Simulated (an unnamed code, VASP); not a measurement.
# Cross-check of SnAs between VASP and the unnamed code

Wanted: the spread between two codes on one cell, functional and k mesh. The cell is taken from a series of runs on this material, whose earlier steps may have relaxed, scaled, displaced or heated it; both programs get it as it stands.

Program: the unnamed code. Level of theory: plane waves, with VASP 6.6.1 beside it; LDA. Results are calculated unless marked as measured.

## 1. Starting point

The structure is cubic, space group Fm-3m (No. 225). The conventional cell has a = 5.865 Å, b = 5.865 Å, c = 5.865 Å, α = 90.00°, β = 90.00°, γ = 90.00°. Nearest to Sn lie 6 As at 2.93 Å. Nearest to As lie 6 Sn at 2.93 Å. Farther neighbours are not listed.

## 2. VASP: elastic constants, LDA, pair 1

Elastic constants are differences of stresses under small strains, so they test the stress and the mesh.

Lines of VASP's logs that name or quote its potential files are left out.

The input, INCAR:

```
SYSTEM = SnAs
PREC = Accurate
ENCUT = 500
EDIFF = 1E-08
NELM = 120
ISMEAR = 0
SIGMA = 0.1
LREAL = .FALSE.
ALGO = Normal
GGA = PW92
NBANDS = 15
LORBIT = 11
LWAVE = .FALSE.
LCHARG = .FALSE.
ISIF = 3
IBRION = 6
NFREE = 2
POTIM = 0.015
NSW = 1
LASPH = .TRUE.
GGA_COMPAT = .FALSE.
EFERMI = MIDGAP
KPAR = 2
```

The input, POSCAR:

```
SnAs
1.0
    0.0000000000      2.9325794152      2.9325794152
    2.9325794152      0.0000000000      2.9325794152
    2.9325794152      2.9325794152      0.0000000000
Sn As
1 1
Direct
    0.0000000000      0.0000000000      0.0000000000
    0.5000000000      0.5000000000      0.5000000000
```

The input, KPOINTS:

```
Automatic mesh
0
Gamma
2 2 2
0 0 0
```

The projector-augmented-wave data sets are Sn_d and As (LDA family, release 64).

On the command line:

```bash
$ mpirun -np 2 vasp_std
```

Numbers of over 12 decimals in the logs are rounded to 6 here.

Output:

```text
[banner, memory and clock lines left out]
running    2 mpi-ranks, on    1 nodes
 distrk:  each k-point on    1 cores,    2 groups
 distr:  one band on    1 cores,    1 groups

 POSCAR found type information on POSCAR SnAs
 POSCAR found :  2 types and       2 ions
|                                                                             |
|               ----> ADVICE to this user running VASP <----                  |
|                                                                             |
|     You enforced a specific xc type in the INCAR file but a different       |
|     [... a line on the potential file left out ...]
|     I HOPE YOU KNOW WHAT YOU ARE DOING!                                     |
|                                                                             |

 LDA part: xc-table for (Slater(with rela. corr.)+PW92), standard interpolation
 POSCAR, INCAR and KPOINTS ok, starting setup
 FFT: planning ... GRIDC
 FFT: planning ... GRID_SOFT
 FFT: planning ... GRID
 WAVECAR not read
 entering main loop
       N       E                     dE             d eps       ncg     rms          rms(c)
DAV:   1     0.115529811616E+03    0.11553E+03   -0.90375E+03    90   0.148E+03
DAV:   2     0.112116663306E+00   -0.11542E+03   -0.11279E+03    97   0.357E+02
DAV:   3    -0.859872788251E+01   -0.87108E+01   -0.86793E+01   118   0.873E+01
DAV:   4    -0.881234606411E+01   -0.21362E+00   -0.21346E+00   111   0.153E+01
DAV:   5    -0.881939042145E+01   -0.70444E-02   -0.70443E-02   127   0.249E+00    0.361E+00
DAV:   6    -0.819230963732E+01    0.62708E+00   -0.11791E+00   127   0.842E+00    0.185E+00
DAV:   7    -0.813075070008E+01    0.61559E-01   -0.30416E-01   105   0.288E+00    0.759E-01
DAV:   8    -0.812931776324E+01    0.14329E-02   -0.23565E-02   118   0.197E+00    0.174E-01
DAV:   9    -0.812913156138E+01    0.18620E-03   -0.28958E-03   134   0.709E-01    0.810E-02
DAV:  10    -0.812907585185E+01    0.55710E-04   -0.25522E-04   119   0.110E-01    0.377E-02
DAV:  11    -0.812907731270E+01   -0.14609E-05   -0.92919E-05   118   0.108E-01    0.138E-02
DAV:  12    -0.812907472339E+01    0.25893E-05   -0.92903E-06   119   0.220E-02    0.689E-03
DAV:  13    -0.812907459261E+01    0.13078E-06   -0.69606E-07   104   0.723E-03    0.316E-03
DAV:  14    -0.812907454958E+01    0.43026E-07   -0.11538E-07   134   0.335E-03    0.809E-04
DAV:  15    -0.812907454896E+01    0.61982E-09   -0.20211E-08    89   0.103E-03
   1 F= -.81290745E+01 E0= -.81290745E+01  d E =-.179560E-08
[... from here on, the cycles between the ionic steps are left out ...]
   2 F= -.81265379E+01 E0= -.81265379E+01  d E =-.244985E-07
   3 F= -.81241593E+01 E0= -.81241593E+01  d E =-.171722E-08
   9 F= -.81278683E+01 E0= -.81278683E+01  d E =-.907999E-07
  10 F= -.81278681E+01 E0= -.81278681E+01  d E =-.908121E-07
  11 F= -.81278683E+01 E0= -.81278683E+01  d E =-.908025E-07
  12 F= -.81278681E+01 E0= -.81278681E+01  d E =-.908119E-07
  13 F= -.81278683E+01 E0= -.81278683E+01  d E =-.908088E-07
  14 F= -.81308206E+01 E0= -.81308205E+01  d E =-.164723E-08
  15 F= -.81308205E+01 E0= -.81308205E+01  d E =-.164644E-08
  16 F= -.81308256E+01 E0= -.81308256E+01  d E =-.164668E-08
 Finite differences progress:
  Degree of freedom:   8/  8
  Displacement:        1/  2
  Total:              15/ 16
 bond charge predicted
       N       E                     dE             d eps       ncg     rms          rms(c)
DAV:   1    -0.813307247180E+01   -0.22469E-02   -0.44819E-01   141   0.246E+00    0.272E-01
DAV:   2    -0.813129990781E+01    0.17726E-02   -0.97761E-03   141   0.533E-01    0.120E-01
DAV:   3    -0.813084174085E+01    0.45817E-03   -0.10894E-03   155   0.195E-01    0.396E-02
DAV:   4    -0.813083059463E+01    0.11146E-04   -0.12664E-04   127   0.668E-02    0.205E-02
DAV:   5    -0.813082561974E+01    0.49749E-05   -0.13035E-05   148   0.250E-02    0.249E-03
DAV:   6    -0.813082559604E+01    0.23701E-07   -0.37418E-07   155   0.507E-03    0.144E-03
DAV:   7    -0.813082561905E+01   -0.23008E-07   -0.45796E-08   162   0.154E-03    0.537E-04
DAV:   8    -0.813082561713E+01    0.19154E-08   -0.61805E-09    89   0.555E-04
  17 F= -.81308256E+01 E0= -.81308256E+01  d E =-.164718E-08
 Finite differences progress:
  Degree of freedom:   8/  8
  Displacement:        2/  2
  Total:              16/ 16
```

From OUTCAR (step 2):

```text
ion  position               nearest neighbor table
   1  0.000  0.000  0.000-   2 2.93   2 2.93   2 2.93   2 2.93   2 2.93   2 2.93
   2  0.500  0.500  0.500-   1 2.93   1 2.93   1 2.93   1 2.93   1 2.93   1 2.93

  LATTYP: Found a face centered cubic cell.
 ALAT       =     5.8651588304

 Subroutine GETGRP returns: Found 48 space group operations
 (whereof 48 operations were pure point group operations)

The static configuration has the point symmetry O_h .

 Found      3 irreducible k-points:

   k-points           NKPTS =      3   k-points in BZ     NKDIM =      3   number of bands    NBANDS=     15

   dimension x,y,z NGX =    30 NGY =   30 NGZ =   30
   dimension x,y,z NGXF=    60 NGYF=   60 NGZF=   60

   ENCUT  =  500.0 eV  36.75 Ry    6.06 a.u.   7.56  7.56  7.56*2*pi/ulx,y,z

   NELECT =      19.0000    total number of electrons

 k-points in reciprocal lattice and weights: Automatic mesh
   0.00000000  0.00000000  0.00000000       0.125
   0.50000000  0.00000000  0.00000000       0.500
   0.50000000  0.50000000  0.00000000       0.375

 average (electrostatic) potential at core
       1-101.3486       2 -50.4375

 E-fermi :   6.5060

 k-point     1 :       0.0000    0.0000    0.0000
  band No.  band energies     occupation
    ...
      6      -6.2247      2.00000
      7       3.0055      2.00000
      8       5.4563      2.00000
      9       5.4567      2.00000
     10       5.4567      2.00000
     11      11.1194      0.00000
     12      11.1194      0.00000
     13      11.1224      0.00000
     14      12.2175      0.00000
     15      12.2196      0.00000

 k-point     2 :       0.5000    0.0000    0.0000
  band No.  band energies     occupation
    ...
      5     -15.9305      2.00000
      6      -4.0608      2.00000
      7      -2.2118      2.00000
      8       6.0802      2.00000
      9       6.0818      2.00000
     10       6.9223      0.00000
     11       7.2548      0.00000
     12       7.2562      0.00000
     13       8.2202      0.00000
     14      15.7810      0.00000
    ...

 k-point     3 :       0.5000    0.5000    0.0000
  band No.  band energies     occupation
    ...
      6      -3.6607      2.00000
      7       0.2492      2.00000
      8       0.8993      2.00000
      9       3.3016      2.00000
     10       3.3017      2.00000
     11       9.0668      0.00000
     12      13.1361      0.00000
     13      13.1364      0.00000
     14      14.7783      0.00000
     15      17.6340      0.00000

  Total        0.0819048      0.0617932      0.0617932      0.0000000      0.0000000      0.0000000
  in kB        2.6015996      1.9627813      1.9627813      0.0000000      0.0000000      0.0000000
  external PRESSURE =       2.1757207 kB  Pullay stress =       0.0000000 kB

  energy-cutoff  :      500.00
  volume of cell :       50.44
      direct lattice vectors                 reciprocal lattice vectors
     0.000000000  2.932579415  2.932579415    -0.170498367  0.170498367  0.170498367
     2.932579415  0.000000000  2.932579415     0.170498367 -0.170498367  0.170498367
     2.932579415  2.932579415  0.000000000     0.170498367  0.170498367 -0.170498367

 POSITION                                       TOTAL-FORCE (eV/Angst)
 -----------------------------------------------------------------------------------
      0.00000      0.00000      0.00000         0.232812      0.000000      0.000000
      2.91758      2.93258      2.93258        -0.232812      0.000000      0.000000
 -----------------------------------------------------------------------------------
    total drift:                                0.000075     -0.000000     -0.000000

  FREE ENERGIE OF THE ION-ELECTRON SYSTEM (eV)
  ---------------------------------------------------
  free  energy   TOTEN  =        -8.1308256171 eV

  energy  without entropy=       -8.1308256155  energy(sigma->0) =       -8.13082562

  SYMMETRIZED ELASTIC MODULI (kBar)
 Direction    XX          YY          ZZ          XY          YZ          ZX
 --------------------------------------------------------------------------------
 XX        1053.2781    502.8962    502.8962      0.0000     -0.0000      0.0000
 YY         502.8962   1053.2781    502.8962     -0.0000      0.0000      0.0000
 ZZ         502.8962    502.8962   1053.2781      0.0000     -0.0000      0.0000
 XY           0.0000     -0.0000      0.0000    342.7517      0.0000     -0.0000
 YZ          -0.0000      0.0000     -0.0000      0.0000    342.7517      0.0000
 ZX           0.0000      0.0000      0.0000     -0.0000      0.0000    342.7517
 --------------------------------------------------------------------------------

 Eigenvectors and eigenvalues of the dynamical matrix
 ----------------------------------------------------

   1 f  =    0.003722 THz     0.023388 2PiTHz    0.124164 cm-1     0.015394 meV
             X         Y         Z           dx          dy          dz
      0.000000  0.000000  0.000000     0.002080    0.734311    0.272492
      2.932579  2.932579  2.932579     0.001651    0.582875    0.216297

   2 f  =    0.003722 THz     0.023388 2PiTHz    0.124164 cm-1     0.015394 meV
             X         Y         Z           dx          dy          dz
      0.000000  0.000000  0.000000     0.782963   -0.009194    0.018799
      2.932579  2.932579  2.932579     0.621494   -0.007298    0.014922

   3 f  =    0.003722 THz     0.023388 2PiTHz    0.124164 cm-1     0.015394 meV
             X         Y         Z           dx          dy          dz
      0.000000  0.000000  0.000000    -0.020823   -0.272345    0.734073
      2.932579  2.932579  2.932579    -0.016529   -0.216180    0.582687

   4 f/i=    9.085176 THz    57.083842 2PiTHz  303.048841 cm-1    37.573251 meV
             X         Y         Z           dx          dy          dz
      0.000000  0.000000  0.000000    -0.621716    0.000000    0.000000
      2.932579  2.932579  2.932579     0.783243    0.000000    0.000000

   5 f/i=    9.085176 THz    57.083842 2PiTHz  303.048841 cm-1    37.573251 meV
             X         Y         Z           dx          dy          dz
      0.000000  0.000000  0.000000    -0.000000   -0.621716    0.000000
      2.932579  2.932579  2.932579     0.000000    0.783243    0.000000

   6 f/i=    9.085176 THz    57.083842 2PiTHz  303.048841 cm-1    37.573251 meV
             X         Y         Z           dx          dy          dz
      0.000000  0.000000  0.000000     0.000000    0.000000   -0.621716
      2.932579  2.932579  2.932579     0.000000    0.000000    0.783243

 ELASTIC MODULI CONTR FROM IONIC RELAXATION (kBar)
 Direction    XX          YY          ZZ          XY          YZ          ZX
 --------------------------------------------------------------------------------
 XX           0.0000      0.0000      0.0000      0.0000      0.0000      0.0000
 YY           0.0000      0.0000      0.0000      0.0000      0.0000      0.0000
 ZZ           0.0000      0.0000      0.0000      0.0000      0.0000      0.0000
 XY           0.0000      0.0000      0.0000      0.0000      0.0000      0.0000
 YZ           0.0000      0.0000      0.0000      0.0000      0.0000      0.0000
 ZX           0.0000      0.0000      0.0000      0.0000      0.0000      0.0000
 --------------------------------------------------------------------------------

 TOTAL ELASTIC MODULI (kBar)
 Direction    XX          YY          ZZ          XY          YZ          ZX
 --------------------------------------------------------------------------------
 XX        1053.2781    502.8962    502.8962      0.0000     -0.0000      0.0000
 YY         502.8962   1053.2781    502.8962     -0.0000      0.0000      0.0000
 ZZ         502.8962    502.8962   1053.2781      0.0000     -0.0000      0.0000
 XY           0.0000     -0.0000      0.0000    342.7517      0.0000     -0.0000
 YZ          -0.0000      0.0000     -0.0000      0.0000    342.7517      0.0000
 ZX           0.0000      0.0000      0.0000     -0.0000      0.0000    342.7517
 --------------------------------------------------------------------------------

 total charge
# of ion       s       p       d       tot
------------------------------------------
    1        1.251   0.727  10.049  12.026
    2        1.212   1.644   0.008   2.863
--------------------------------------------------
tot          2.462   2.370  10.057  14.889

[... 1 further part left out ...]
```

CONTCAR:

```
SnAs
   1.00000000000000
     0.0000000000000000    2.9325794152000002    2.9325794152000002
     2.9325794152000002    0.0000000000000000    2.9325794152000002
     2.9325794152000002    2.9325794152000002    0.0000000000000000
  Sn              As
     1     1
Direct
     0.0000000000000000    0.0000000000000000    0.0000000000000000
     0.5025574754978932    0.4974425245021067    0.4974425245021067
```

This run has no spin polarisation. Its electron count is odd, so without a moment it is a metal by construction. The last energy, forces, stress and levels in OUTCAR belong to the last displaced cell, not to the cell of POSCAR. The k-mesh is coarse for a metal. With imaginary modes the cell is no minimum, so the ionic parts of its dielectric, piezoelectric and elastic tensors have no meaning.

Levels, forces or a CONTCAR printed for this step are those of its last displaced cell, not of the structure at rest.

[end of part 1 of 2]

[Lines on the potential files, build, host, timing and source positions are cut from VASP's logs without a mark.]

[Logs are printed without paths, hosts, clocks, repeated set-up lines and the standing remarks that a program may print on its own settings, such as how far it seeks lower states.]

[Hosts, paths, dates, database ids (printed as entryN), source tags and the programs' standing remarks are cut or masked in the printed files.]

[VASP runs that did not converge can be left out without a line of their own.]
